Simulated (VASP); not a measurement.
# Ca2AlH10BrO8 (P-1) in VASP: electric field gradients with r2SCAN

Aim: the electric field gradients of Ca2AlH10BrO8 with r2SCAN.

Program: VASP 6.6.1. These are calculated values, not measurements. Logs are shortened: lines on timing, memory, paths and dates and some standing lists are left out, and cuts for length are marked.

**1. The cell of the first run**

The typed cell holds 22 atoms: a = 5.776 Å, b = 5.822 Å, c = 9.115 Å, α = 89.83°, β = 71.79°, γ = 60.33°.

**2. Electric field gradients, r2SCAN**

POSCAR

```
Ca2AlH10BrO8
1.0
    5.7763320000      0.0000000000      0.0000000000
    2.8820420000      5.0584150000      0.0000000000
    2.8481170000     -1.5917930000      8.5106930000
Ca Al H Br O
2 1 10 1 8
Direct
    0.6179260000      0.6912130000      0.0741270000
    0.3820740000      0.3087870000      0.9258730000
    0.0000000000      0.0000000000      0.0000000000
    0.5165280000      0.2140100000      0.2180900000
    0.0473710000      0.7339380000      0.2190580000
    0.0016480000      0.2650640000      0.2181070000
    0.4834720000      0.7859900000      0.7819100000
    0.9526290000      0.2660620000      0.7809420000
    0.9983520000      0.7349360000      0.7818930000
    0.2755690000      0.7396570000      0.4242920000
    0.5593190000      0.7141570000      0.4248530000
    0.7244310000      0.2603430000      0.5757080000
    0.4406810000      0.2858430000      0.5751470000
    0.0000000000      0.5000000000      0.5000000000
    0.6159850000      0.0930330000      0.1173620000
    0.1730210000      0.7333050000      0.1186910000
    0.9779690000      0.2897990000      0.1170990000
    0.3840150000      0.9069670000      0.8826380000
    0.8269790000      0.2666950000      0.8813090000
    0.0220310000      0.7102010000      0.8829010000
    0.4249010000      0.7781700000      0.3687870000
    0.5750990000      0.2218300000      0.6312130000
```

INCAR.step1

```
SYSTEM = Ca2AlH10BrO8
ALGO = Normal
EDIFF = 1E-4
ENCUT = 520
GGA = PE
ISMEAR = -1
LASPH = .TRUE.
LCHARG = .FALSE.
LREAL = Auto
LWAVE = .TRUE.
NBANDS = 61
NELM = 100
PREC = Accurate
SIGMA = 0.02
```

INCAR.step2

```
SYSTEM = Ca2AlH10BrO8
ALGO = Normal
EDIFF = 1E-8
ENCUT = 520
ISIF = 2
ISMEAR = -1
ISTART = 1
LASPH = .TRUE.
LCHARG = .FALSE.
LEFG = .TRUE.
LMIXTAU = .TRUE.
LREAL = Auto
LWAVE = .FALSE.
METAGGA = R2SCAN
NBANDS = 61
NELM = 100
PREC = Accurate
SIGMA = 0.02
```

KPOINTS

```
k-points
0
G
  5 4 3
  0 0 0
```

Potentials or basis: VASP PAW PBE potentials, release 64 (Ca_sv, Al, H, Br, O).

Started as:

```bash
> cat potpaw_PBE.64/Ca_sv/POTCAR potpaw_PBE.64/Al/POTCAR potpaw_PBE.64/H/POTCAR potpaw_PBE.64/Br/POTCAR potpaw_PBE.64/O/POTCAR > POTCAR
> cp INCAR.step1 INCAR
> mpirun -np 1 vasp_std > vasp.out
> cp INCAR.step2 INCAR
> mpirun -np 1 vasp_std > vasp.out
```

OUTCAR:

```text
SYSTEM = Ca2AlH10BrO8
   EDIFF = 1E-8
   ENCUT = 520
   ISIF = 2
   ISMEAR = -1
   ISTART = 1
   LASPH = .TRUE.
   LREAL = Auto
   METAGGA = R2SCAN
   NELM = 100
   PREC = Accurate

 ion  position               nearest neighbor table
   1  0.618  0.691  0.074-  16 2.36  15 2.37  17 2.37  20 2.49  18 2.50  21 2.51  19 2.53
   2  0.382  0.309  0.926-  19 2.36  18 2.37  20 2.37  17 2.49  15 2.50  22 2.51  16 2.53
   3  0.000  0.000  0.000-  15 1.92  18 1.92  16 1.93  19 1.93  17 1.93  20 1.93
   4  0.517  0.214  0.218-  15 0.97
   5  0.047  0.734  0.219-  16 0.97
   6  0.002  0.265  0.218-  17 0.97
   7  0.483  0.786  0.782-  18 0.97
   8  0.953  0.266  0.781-  19 0.97
   9  0.998  0.735  0.782-  20 0.97
  10  0.276  0.740  0.424-  21 0.98
  11  0.559  0.714  0.425-  21 0.98
  12  0.724  0.260  0.576-  22 0.98
  13  0.441  0.286  0.575-  22 0.98
  14  0.000  0.500  0.500-
  15  0.616  0.093  0.117-   4 0.97   3 1.92   1 2.37   2 2.50
  16  0.173  0.733  0.119-   5 0.97   3 1.93   1 2.36   2 2.53
  17  0.978  0.290  0.117-   6 0.97   3 1.93   1 2.37   2 2.49
  18  0.384  0.907  0.883-   7 0.97   3 1.92   2 2.37   1 2.50
  19  0.827  0.267  0.881-   8 0.97   3 1.93   2 2.36   1 2.53
  20  0.022  0.710  0.883-   9 0.97   3 1.93   2 2.37   1 2.49
  21  0.425  0.778  0.369-  11 0.98  10 0.98   1 2.51
  22  0.575  0.222  0.631-  13 0.98  12 0.98   2 2.51

  LATTYP: Found a triclinic cell.
 ALAT       =     5.7763320000
 B/A-ratio  =     1.0078769795
 C/A-ratio  =     1.5779363698
 COS(alpha) =     0.0029481899
 COS(beta)  =     0.3124756592
 COS(gamma) =     0.4950403887

  Lattice vectors:

 A1 = (   5.7763320000,   0.0000000000,   0.0000000000)
 A2 = (   2.8820420000,   5.0584150000,   0.0000000000)
 A3 = (   2.8481170000,  -1.5917930000,   8.5106930000)

Analysis of symmetry for initial positions (statically):
=====================================================================
 Subroutine PRICEL returns:
 Original cell was already a primitive cell.

 Routine SETGRP: Setting up the symmetry group for a
 triclinic supercell.

 Subroutine GETGRP returns: Found  2 space group operations
[... 1626 lines left out ...]
     56       8.1027      0.00000

 [... further k-points ...]

 [bands above 56 left out]

------------------------ aborting loop because EDIFF is reached ----------------------------------------

  FORCE on cell =-STRESS in cart. coord.  units (eV):
  Direction    XX          YY          ZZ          XY          YZ          ZX
  --------------------------------------------------------------------------------------
  -------------------------------------------------------------------------------------
  Total       -5.0367354     -3.7857671     -4.7490319      0.0087359      0.5694129      0.1256378
  in kB      -32.4510080    -24.3911874    -30.5973730      0.0562841      3.6686504      0.8094673
  external PRESSURE =     -29.1465228 kB  Pullay stress =       0.0000000 kB

 VOLUME and BASIS-vectors are now :
 -----------------------------------------------------------------------------
  energy-cutoff  :      520.00
  volume of cell :      248.67
      direct lattice vectors                 reciprocal lattice vectors
     5.776332000  0.000000000  0.000000000     0.173120243 -0.098635603 -0.076383224
     2.882042000  5.058415000  0.000000000     0.000000000  0.197690383  0.036974917
     2.848117000 -1.591793000  8.510693000     0.000000000  0.000000000  0.117499245

 POSITION                                       TOTAL-FORCE (eV/Angst)
 -----------------------------------------------------------------------------------
      5.77257      3.37845      0.63087         0.021193     -0.023086     -0.004547
      5.73392      0.08817      7.87982        -0.021193      0.023086      0.004547
      0.00000      0.00000      0.00000        -0.000000     -0.000000      0.000000
      4.22157      0.73540      1.85610        -0.114441     -0.217232     -0.150915
      3.01277      3.36387      1.86434         0.250406     -0.002940     -0.238719
      1.39464      0.99362      1.85624        -0.090977      0.175659     -0.231166
[... 14 lines left out ...]
      5.74744      3.34927      3.13863        -0.158954     -0.389126      0.253473
      5.75905      0.11735      5.37206         0.158954      0.389126     -0.253473
 -----------------------------------------------------------------------------------
    total drift:                                0.000000      0.000000      0.000000

  FREE ENERGIE OF THE ION-ELECTRON SYSTEM (eV)
  ---------------------------------------------------
  free  energy   TOTEN  =      -154.8549978668 eV

  energy  without entropy=     -154.8549978668  energy(sigma->0) =     -154.85499787

 Electric field gradients (V/A^2)
---------------------------------------------------------------------
 ion       V_xx      V_yy      V_zz      V_xy      V_xz      V_yz
---------------------------------------------------------------------
   1      -5.463    -5.414    10.877     0.672     2.749     2.618
   2      -5.463    -5.414    10.877     0.672     2.749     2.618
   3      -1.801    -1.400     3.202     0.363     1.054    -0.232
   4     -20.485    -7.826    28.311     1.902     3.646    26.381
   5      -8.208   -19.261    27.470     4.139   -25.021    -9.053
   6     -13.053   -15.180    28.232    -6.324    20.325   -16.376
[... 14 lines left out ...]
  21     133.849  -102.147   -31.702   -20.141    -6.956   -79.717
  22     133.849  -102.147   -31.702   -20.141    -6.956   -79.717
---------------------------------------------------------------------

 Electric field gradients after diagonalization (V/A^2)
 (convention: |V_zz| > |V_xx| > |V_yy|)
----------------------------------------------------------------------
 ion       V_xx      V_yy      V_zz     asymmetry (V_yy - V_xx)/ V_zz
----------------------------------------------------------------------
   1      -6.115    -5.634    11.750       0.041
   2      -6.115    -5.634    11.750       0.041
   3      -2.214    -1.206     3.420       0.295
   4     -21.733   -20.753    42.487       0.023
   5     -21.461   -20.513    41.974       0.023
   6     -21.504   -20.447    41.951       0.025
[... 14 lines left out ...]
  21     135.556    19.998  -155.554       0.743
  22     135.556    19.998  -155.554       0.743
----------------------------------------------------------------------

           NMR quadrupolar parameters

 Cq : quadrupolar parameter    Cq=e*Q*V_zz/h
 eta: asymmetry parameters     (V_yy - V_xx)/ V_zz
 Q  : nuclear electric quadrupole moment in mb (millibarn)
----------------------------------------------------------------------
 ion       Cq(MHz)       eta       Q (mb)
----------------------------------------------------------------------
   1       0.028       0.041       1.000
   2       0.028       0.041       1.000
   3       0.008       0.295       1.000
   4       0.103       0.023       1.000
   5       0.101       0.023       1.000
   6       0.101       0.025       1.000
[... 14 lines left out ...]
  21      -0.376       0.743       1.000
  22      -0.376       0.743       1.000
----------------------------------------------------------------------
```

OUTCAR.step1:

```text
SYSTEM = Ca2AlH10BrO8
   EDIFF = 1E-4
   ENCUT = 520
   GGA = PE
   ISMEAR = -1
   LASPH = .TRUE.
   LREAL = Auto
[... 1708 lines left out ...]
      1.39464      0.99362      1.85624         0.030792      0.080920      0.085190
[... 14 lines left out ...]
      5.74744      3.34927      3.13863        -0.132014     -0.085651     -0.046717
      5.75905      0.11735      5.37206         0.132014      0.085651      0.046717
 -----------------------------------------------------------------------------------
    total drift:                                0.000000      0.000000      0.000000

  FREE ENERGIE OF THE ION-ELECTRON SYSTEM (eV)
  ---------------------------------------------------
  free  energy   TOTEN  =      -118.8616605526 eV

  energy  without entropy=     -118.8616605526  energy(sigma->0) =     -118.86166055
```

It took 58 min on 1 thread of Intel Xeon Platinum 8259CL at 2.50GHz (Skylake/Cascade Lake), shared host; peak memory 0.64 GiB.

What came out:

```
Free energy            : -154.8550 eV
Pressure               : -2.9 GPa
Largest force          : 0.491 eV/Å
Band gap on the k mesh : 4.58 eV, indirect (least direct gap 4.63 eV)
```

Forces in eV/Å, atoms in the order of the input:
```
Ca   0.021 -0.023 -0.005
Ca  -0.021  0.023  0.005
Al   0.000  0.000  0.000
H   -0.114 -0.217 -0.151
H    0.250 -0.003 -0.239
H   -0.091  0.176 -0.231
H    0.114  0.217  0.151
H   -0.250  0.003  0.239
H    0.091 -0.176  0.231
H    0.379  0.070 -0.255
H   -0.217  0.169 -0.159
H   -0.379 -0.070  0.255
H    0.217 -0.169  0.159
Br   0.000  0.000  0.000
O    0.154  0.120  0.100
O   -0.260  0.052  0.242
O    0.090 -0.260  0.177
O   -0.154 -0.120 -0.100
O    0.260 -0.052 -0.242
O   -0.090  0.260 -0.177
O   -0.159 -0.389  0.253
O    0.159  0.389 -0.253
```

Electric field gradients, principal values (V/Å²):
| atom | least | middle | greatest (by size) |
| --- | --- | --- | --- |
| 1 Ca | -5.634 | -6.115 | 11.750 |
| 2 Ca | -5.634 | -6.115 | 11.750 |
| 3 Al | -1.206 | -2.214 | 3.420 |
| 4 H | -20.753 | -21.733 | 42.487 |
| 5 H | -20.513 | -21.461 | 41.974 |
| 6 H | -20.447 | -21.504 | 41.951 |
| 7 H | -20.753 | -21.733 | 42.487 |
| 8 H | -20.513 | -21.461 | 41.974 |
| 9 H | -20.447 | -21.504 | 41.951 |
| 10 H | -15.777 | -20.762 | 36.539 |
| 11 H | -16.072 | -21.123 | 37.195 |
| 12 H | -15.777 | -20.762 | 36.539 |
| 13 H | -16.072 | -21.123 | 37.195 |
| 14 Br | 7.584 | 75.351 | -82.935 |
| 15 O | -45.723 | -81.838 | 127.561 |
| 16 O | -45.219 | -83.242 | 128.461 |
| 17 O | -43.712 | -84.042 | 127.754 |
| 18 O | -45.723 | -81.838 | 127.561 |
| 19 O | -45.219 | -83.242 | 128.461 |
| 20 O | -43.712 | -84.042 | 127.754 |
| 21 O | 19.998 | 135.556 | -155.554 |
| 22 O | 19.998 | 135.556 | -155.554 |

Caveat: without QUAD_EFG the Cq values of the log hold for a quadrupole moment of 1 mb, not for the nuclei; the PAW data sets were made with another functional, which shifts forces and pressure a little. r2SCAN opens gaps a little over a GGA but as a rule still falls short of measured ones.
